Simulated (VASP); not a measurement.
# Cs2KYF6 (Fm-3m) in VASP: single point with PBEsol

Aim: the single point of Cs2KYF6 with PBEsol.

Everything below comes from runs of VASP 6.6.1. Logs are shortened: lines on timing, memory, paths and dates and some standing lists are left out, and cuts for length are marked.

**1. The cell of the first run**

The structure is cubic, space group Fm-3m (No. 225). Conventional cell: a = 9.445 Å, b = 9.445 Å, c = 9.445 Å, α = 90.00°, β = 90.00°, γ = 90.00°. K (site symmetry m-3m) has 6 F at 2.60 Å within 3.4 Å. Cs (site symmetry -43m) has 12 F at 3.35 Å and 4 K at 4.09 Å and 4 Y at 4.09 Å within 4.4 Å. Within 2.8 Å of Y (site symmetry m-3m) lie 6 F at 2.13 Å. Within 2.8 Å of F (site symmetry 4mm) lie 1 Y at 2.13 Å and 1 K at 2.60 Å.

**2. Single point, PBEsol**

File POSCAR:

```
Cs2KYF6
1.0
    0.0000000000      4.7225000000      4.7225000000
    4.7225000000      0.0000000000      4.7225000000
    4.7225000000      4.7225000000      0.0000000000
K Cs Y F
1 2 1 6
Direct
    0.5000000000      0.5000000000      0.5000000000
    0.2500000000      0.2500000000      0.2500000000
    0.7500000000      0.7500000000      0.7500000000
    0.0000000000      0.0000000000      0.0000000000
    0.7750000000      0.2250000000      0.2250000000
    0.2250000000      0.7750000000      0.2250000000
    0.2250000000      0.7750000000      0.7750000000
    0.7750000000      0.2250000000      0.7750000000
    0.2250000000      0.2250000000      0.7750000000
    0.7750000000      0.7750000000      0.2250000000
```

File INCAR.step1:

```
PREC     = Accurate       # precision mode
ENCUT    = 520            # plane-wave cutoff, eV
EDIFF    = 1E-6           # SCF threshold, eV
ISMEAR   = 0              # smearing method
SIGMA    = 0.01           # smearing width, eV
LREAL    = F              # projectors in reciprocal space
LASPH    = T              # aspherical terms in the spheres
NELM     = 120            # most SCF steps
ALGO     = Normal         # electronic algorithm
ISIF     = 2              # what is computed and relaxed
LWAVE    = F              # write WAVECAR
LCHARG   = T              # write CHGCAR
LMAXMIX  = 4              # l up to which the mixer works
GGA      = PS             # functional
NBANDS   = 51             # bands
GGA_COMPAT= F            
NEDOS    = 2001           # points of the DOS
LORBIT   = 11             # projections on sites
```

File KPOINTS.step1:

```
regular mesh
0
Gamma
  3 3 3
```

File INCAR.step2:

```
PREC     = Accurate       # precision mode
ENCUT    = 520            # plane-wave cutoff, eV
EDIFF    = 1E-6           # SCF threshold, eV
ISMEAR   = -5             # smearing method
SIGMA    = 0.01           # smearing width, eV
LREAL    = F              # projectors in reciprocal space
LASPH    = T              # aspherical terms in the spheres
NELM     = 120            # most SCF steps
ALGO     = Normal         # electronic algorithm
ISIF     = 2              # what is computed and relaxed
LWAVE    = F              # write WAVECAR
LCHARG   = F              # write CHGCAR
LMAXMIX  = 4              # l up to which the mixer works
GGA      = PS             # functional
LORBIT   = 10             # projections on sites
NBANDS   = 51             # bands
NEDOS    = 2001           # points of the DOS
ICHARG   = 11             # starting density
GGA_COMPAT= F
```

File KPOINTS.step2:

```
regular mesh
0
Gamma
  5 5 5
```

Potentials or basis: VASP PAW PBE potentials, release 64 (K_sv, Cs_sv, Y_sv, F).

On the command line:

```
> cat potpaw_PBE.64/K_sv/POTCAR potpaw_PBE.64/Cs_sv/POTCAR potpaw_PBE.64/Y_sv/POTCAR potpaw_PBE.64/F/POTCAR > POTCAR
> cp INCAR.step1 INCAR
> cp KPOINTS.step1 KPOINTS
> mpirun -np 1 vasp_std > vasp.out
> cp INCAR.step2 INCAR
> cp KPOINTS.step2 KPOINTS
> mpirun -np 1 vasp_std > vasp.out
```

OUTCAR:

```text
PREC = Accurate
   ENCUT = 520
   EDIFF = 1E-6
   ISMEAR = -5
   LREAL = F
   LASPH = T
   NELM = 120
   ISIF = 2
   GGA = PS
   LORBIT = 10
   ICHARG = 11

 ion  position               nearest neighbor table
   1  0.500  0.500  0.500-   5 2.60   6 2.60   7 2.60   8 2.60   9 2.60  10 2.60
   2  0.250  0.250  0.250-
   3  0.750  0.750  0.750-
   4  0.000  0.000  0.000-   5 2.13   6 2.13   7 2.13   8 2.13   9 2.13  10 2.13
   5  0.775  0.225  0.225-   4 2.13   1 2.60
   6  0.225  0.775  0.225-   4 2.13   1 2.60
   7  0.225  0.775  0.775-   4 2.13   1 2.60
   8  0.775  0.225  0.775-   4 2.13   1 2.60
   9  0.225  0.225  0.775-   4 2.13   1 2.60
  10  0.775  0.775  0.225-   4 2.13   1 2.60

  LATTYP: Found a face centered cubic cell.
 ALAT       =     9.4450000000

  Lattice vectors:

 A1 = (   0.0000000000,   4.7225000000,   4.7225000000)
 A2 = (   4.7225000000,   0.0000000000,   4.7225000000)
 A3 = (   4.7225000000,   4.7225000000,   0.0000000000)

Analysis of symmetry for initial positions (statically):
=====================================================================
 Subroutine PRICEL returns:
 Original cell was already a primitive cell.

 Routine SETGRP: Setting up the symmetry group for a
 face centered cubic supercell.

 Subroutine GETGRP returns: Found 48 space group operations
 (whereof 48 operations were pure point group operations)
 out of a pool of 48 trial point group operations.

The static configuration has the point symmetry O_h .

Analysis of symmetry for dynamics (positions and initial velocities):
=====================================================================
 Subroutine PRICEL returns:
 Original cell was already a primitive cell.

 Routine SETGRP: Setting up the symmetry group for a
 face centered cubic supercell.

 Subroutine GETGRP returns: Found 48 space group operations
 (whereof 48 operations were pure point group operations)
 out of a pool of 48 trial point group operations.

The dynamic configuration has the point symmetry O_h .

 Subroutine INISYM returns: Found 48 space group operations
 (whereof 48 operations are pure point group operations),
 and found     1 'primitive' translations

----------------------------------------------------------------------------------------

                                     Primitive cell

  volume of cell :     210.6424

  direct lattice vectors                    reciprocal lattice vectors
     0.000000000  4.722500000  4.722500000    -0.105876125  0.105876125  0.105876125
     4.722500000  0.000000000  4.722500000     0.105876125 -0.105876125  0.105876125
     4.722500000  4.722500000  0.000000000     0.105876125  0.105876125 -0.105876125

  length of vectors
     6.678623548  6.678623548  6.678623548     0.183382828  0.183382828  0.183382828

  position of ions in fractional coordinates (direct lattice)
     0.500000000  0.500000000  0.500000000
     0.250000000  0.250000000  0.250000000
     0.750000000  0.750000000  0.750000000
     0.000000000  0.000000000  0.000000000
     0.775000000  0.225000000  0.225000000
     0.225000000  0.775000000  0.225000000
     0.225000000  0.775000000  0.775000000
     0.775000000  0.225000000  0.775000000
     0.225000000  0.225000000  0.775000000
     0.775000000  0.775000000  0.225000000

  ion indices of the primitive-cell ions
   primitive index   ion index
                 1           1
                 2           2
                 3           3
                 4           4
                 5           5
                 6           6
                 7           7
                 8           8
                 9           9
                10          10

----------------------------------------------------------------------------------------

 KPOINTS: regular mesh

Automatic generation of k-mesh.
 Grid dimensions read from file:
 generate k-points for:    5    5    5

 Generating k-lattice:

  Cartesian coordinates                     Fractional coordinates (reciprocal lattice)
    -0.021175225  0.021175225  0.021175225     0.200000000  0.000000000  0.000000000
     0.021175225 -0.021175225  0.021175225     0.000000000  0.200000000  0.000000000
     0.021175225  0.021175225 -0.021175225     0.000000000  0.000000000  0.200000000

  Length of vectors
     0.036676566  0.036676566  0.036676566

  Shift w.r.t. Gamma in fractional coordinates (k-lattice)
     0.000000000  0.000000000  0.000000000

 TETIRR: Found     24 inequivalent tetrahedra from      750

 Subroutine IBZKPT returns following result:
 ===========================================

 Found     10 irreducible k-points:

 Following reciprocal coordinates:
            Coordinates               Weight
  0.000000  0.000000  0.000000      1.000000
  0.200000  0.000000  0.000000      8.000000
  0.400000  0.000000  0.000000      8.000000
  0.200000  0.200000  0.000000      6.000000
  0.400000  0.200000  0.000000     24.000000
 -0.400000  0.200000  0.000000     24.000000
 -0.200000  0.200000  0.000000     12.000000
  0.400000  0.400000  0.000000      6.000000
 -0.400000  0.400000  0.000000     12.000000
 -0.400000  0.400000  0.200000     24.000000
   k-points           NKPTS =     10   k-points in BZ     NKDIM =     10   number of bands    NBANDS=     51
   number of dos      NEDOS =   2001   number of ions     NIONS =     10
   total plane-waves  NPLWV = 125000
   dimension x,y,z NGX =    50 NGY =   50 NGZ =   50
   dimension x,y,z NGXF=   100 NGYF=  100 NGZF=  100
   ions per type =               1   2   1   6
   NGX,Y,Z   is equivalent  to a cutoff of  12.45, 12.45, 12.45 a.u.
   NGXF,Y,Z  is equivalent  to a cutoff of  24.89, 24.89, 24.89 a.u.
 SYSTEM =  unknown system
   PREC   = accura    normal or accurate (medium, high low for compatibility)
   ISTART =      0    job   : 0-new  1-cont  2-samecut
   ICHARG =     11    charge: 1-file 2-atom 10-const
   ISPIN  =      1    spin polarized calculation?
   LNONCOLLINEAR =      F non collinear calculations
   LSORBIT =      F    spin-orbit coupling
   LASPH  =      T    aspherical Exc in radial PAW
   ENCUT  =  520.0 eV  38.22 Ry    6.18 a.u.  12.42 12.42 12.42*2*pi/ulx,y,z
   NELM   =    120;   NELMIN=  2; NELMDL=  0     # of ELM steps
   EDIFF  = 0.1E-05   stopping-criterion for ELM
   LREAL  =      F    real-space projection
   EDIFFG = 0.1E-04   stopping-criterion for IOM
   NSW    =      0    number of steps for IOM
   IBRION =     -1    ionic relax: 0-MD 1-quasi-New 2-CG
   NFREE  =      0    steps in history (QN), initial steepest desc. (CG)
   ISIF   =      2    stress and relaxation
   ISYM   =      2    0-nonsym 1-usesym 2-fastsym
   POTIM  = 0.5000    time-step for ionic-motion
   TEBEG  =    0.0;   TEEND  =   0.0 temperature during run
   PSTRESS=    0.0 pullay stress
   NELECT =      80.0000    total number of electrons
   NUPDOWN=      -1.0000    fix difference up-down
   EMIN   =  10.00;   EMAX   =-10.00  energy-range for DOS
   EFERMI =   0.00;   METHOD = LEGACY
   ISMEAR =    -5;   SIGMA  =   0.01  broadening in eV -4-tet -1-fermi 0-gaus
   EFERMI_NEDOS =   21; number of points for ismear=-14 and -15
   IALGO  =     38    algorithm
   IMIX   =      4    mixing-type and parameters
     AMIX     =   0.40;   BMIX     =  1.00
     AMIX_MAG =   1.60;   BMIX_MAG =  1.00
  volume/ion in A,a.u.               =      21.06       142.15
  Fermi-wavevector in a.u.,A,eV,Ry     =   1.185558  2.240380 19.123643  1.405548
  Thomas-Fermi vector in A             =   2.321749
   LORBIT       =     10    0 simple, 1 ext, 2 COOP (PROOUT), +10 PAW based schemes
   GGA     = PS    functional components
   LHFCALC =     F    Hartree Fock is set to
   AEXX    =    0.0000 exact exchange contribution
   IVDW    =     0    specifies the selected vdW correction
   LEPSILON=     F    determine dielectric tensor
   LRPA    =     F    only Hartree local field effects (RPA)
 non-spin polarized calculation
 Fermi weights with tetrahedron method with Bloechl corrections
  energy-cutoff  :      520.00
  volume of cell :      210.64
 maximum number of plane-waves:      5769
 NGX is ok and might be reduce to    50

 number of electron      79.9999975 magnetization

 Free energy of the ion-electron system (eV)
  ---------------------------------------------------
  ext. energy  EPLUGINS =         0.00000000
  ---------------------------------------------------
  free energy    TOTEN  =       -54.95894152 eV

  energy without entropy =      -54.95894152  energy(sigma->0) =      -54.95894152

 E-fermi :  -2.5810     XC(G=0):  -8.7209

 val. band max:       -2.5811382298   @ k =   0.0000   0.0000   0.0000
 cond. band min:       3.9702141032   @ k =   0.0000   0.0000   0.0000
 fundamental gap:      6.5513523330
 Fermi energy:        -2.5810471421

 k-point     1 :       0.0000    0.0000    0.0000
  band No.  band energies     occupation
      1     -39.8478      2.00000
      2     -27.7177      2.00000
      3     -22.4894      2.00000
      4     -22.4894      2.00000
      5     -22.4894      2.00000
      6     -21.6129      2.00000
[... 43 lines left out ...]
     50       8.1532      0.00000
     51       8.1532      0.00000

 k-point     2 :       0.2000    0.0000    0.0000
  band No.  band energies     occupation
      1     -39.8478      2.00000
      2     -27.7178      2.00000
      3     -22.4895      2.00000
      4     -22.4863      2.00000
      5     -22.4863      2.00000
      6     -21.6039      2.00000
[... 424 lines left out ...]
 k-point    10 :      -0.4000    0.4000    0.2000
  band No.  band energies     occupation
      1     -39.8478      2.00000
      2     -27.7177      2.00000
      3     -22.4941      2.00000
      4     -22.4939      2.00000
      5     -22.4829      2.00000
      6     -21.5724      2.00000
[... 43 lines left out ...]
     50       7.3814      0.00000
     51       7.4969      0.00000

------------------------ aborting loop because EDIFF is reached ----------------------------------------

  FORCE on cell =-STRESS in cart. coord.  units (eV):
  Direction    XX          YY          ZZ          XY          YZ          ZX
  --------------------------------------------------------------------------------------
  -------------------------------------------------------------------------------------
  Total        1.0868292      1.0868292      1.0868292      0.0000000      0.0000000     -0.0000000
  in kB        8.2665820      8.2665820      8.2665820      0.0000000      0.0000000     -0.0000000
  external PRESSURE =       8.2665820 kB  Pullay stress =       0.0000000 kB

 VOLUME and BASIS-vectors are now :
 -----------------------------------------------------------------------------
  energy-cutoff  :      520.00
  volume of cell :      210.64
      direct lattice vectors                 reciprocal lattice vectors
     0.000000000  4.722500000  4.722500000    -0.105876125  0.105876125  0.105876125
     4.722500000  0.000000000  4.722500000     0.105876125 -0.105876125  0.105876125
     4.722500000  4.722500000  0.000000000     0.105876125  0.105876125 -0.105876125

 POSITION                                       TOTAL-FORCE (eV/Angst)
 -----------------------------------------------------------------------------------
      4.72250      4.72250      4.72250        -0.000000      0.000000      0.000000
      2.36125      2.36125      2.36125        -0.000000      0.000000      0.000000
      7.08375      7.08375      7.08375        -0.000000     -0.000000      0.000000
      0.00000      0.00000      0.00000        -0.000000      0.000000      0.000000
      2.12513      4.72250      4.72250         0.625003      0.000000      0.000000
      4.72250      2.12513      4.72250        -0.000000      0.625003      0.000000
      7.31987      4.72250      4.72250        -0.625003      0.000000      0.000000
      4.72250      7.31987      4.72250        -0.000000     -0.625003      0.000000
      4.72250      4.72250      2.12513        -0.000000      0.000000      0.625003
      4.72250      4.72250      7.31987        -0.000000      0.000000     -0.625003
 -----------------------------------------------------------------------------------
    total drift:                                0.000000      0.000000     -0.000000

  FREE ENERGIE OF THE ION-ELECTRON SYSTEM (eV)
  ---------------------------------------------------
  free  energy   TOTEN  =       -54.9589415233 eV

  energy  without entropy=      -54.9589415233  energy(sigma->0) =      -54.95894152

 total charge

# of ion       s       p       d       f       tot
--------------------------------------------------
    1        1.957   5.583   0.033   0.000   7.572
    2        1.841   4.702   0.018   0.000   6.561
    3        1.841   4.702   0.018   0.000   6.561
    4        2.196   6.634   1.120   0.244  10.194
    5        1.733   4.355   0.000   0.000   6.088
    6        1.733   4.355   0.000   0.000   6.088
    7        1.733   4.355   0.000   0.000   6.088
    8        1.733   4.355   0.000   0.000   6.088
    9        1.733   4.355   0.000   0.000   6.088
   10        1.733   4.355   0.000   0.000   6.088
--------------------------------------------------
tot         18.233  47.749   1.189   0.244  67.416
```

Wall time 3.1 min (1 thread of Intel Xeon 8481C, shared host); peak memory 0.39 GiB.

What came out:

- Valence electrons inside the program's atomic spheres: K 7.57; Cs 6.56; Y 10.19; F 6.09

Levels at points of the mesh, in eV from the valence-band top:
| k point | band 36 | band 37 | band 38 | band 39 | band 40 | band 41 | band 42 | band 43 | band 44 | band 45 |
| --- | --- | --- | --- | --- | --- | --- | --- | --- | --- | --- |
| (0.00, 0.00, 0.00) | -0.07 | -0.07 | 0.00 | 0.00 | 0.00 | 6.55 | 7.93 | 7.93 | 8.60 | 8.60 |

Caveat: the PAW data sets were made with another functional, which shifts forces and pressure a little; spin-orbit coupling is left out, which moves the levels of the heavy elements.
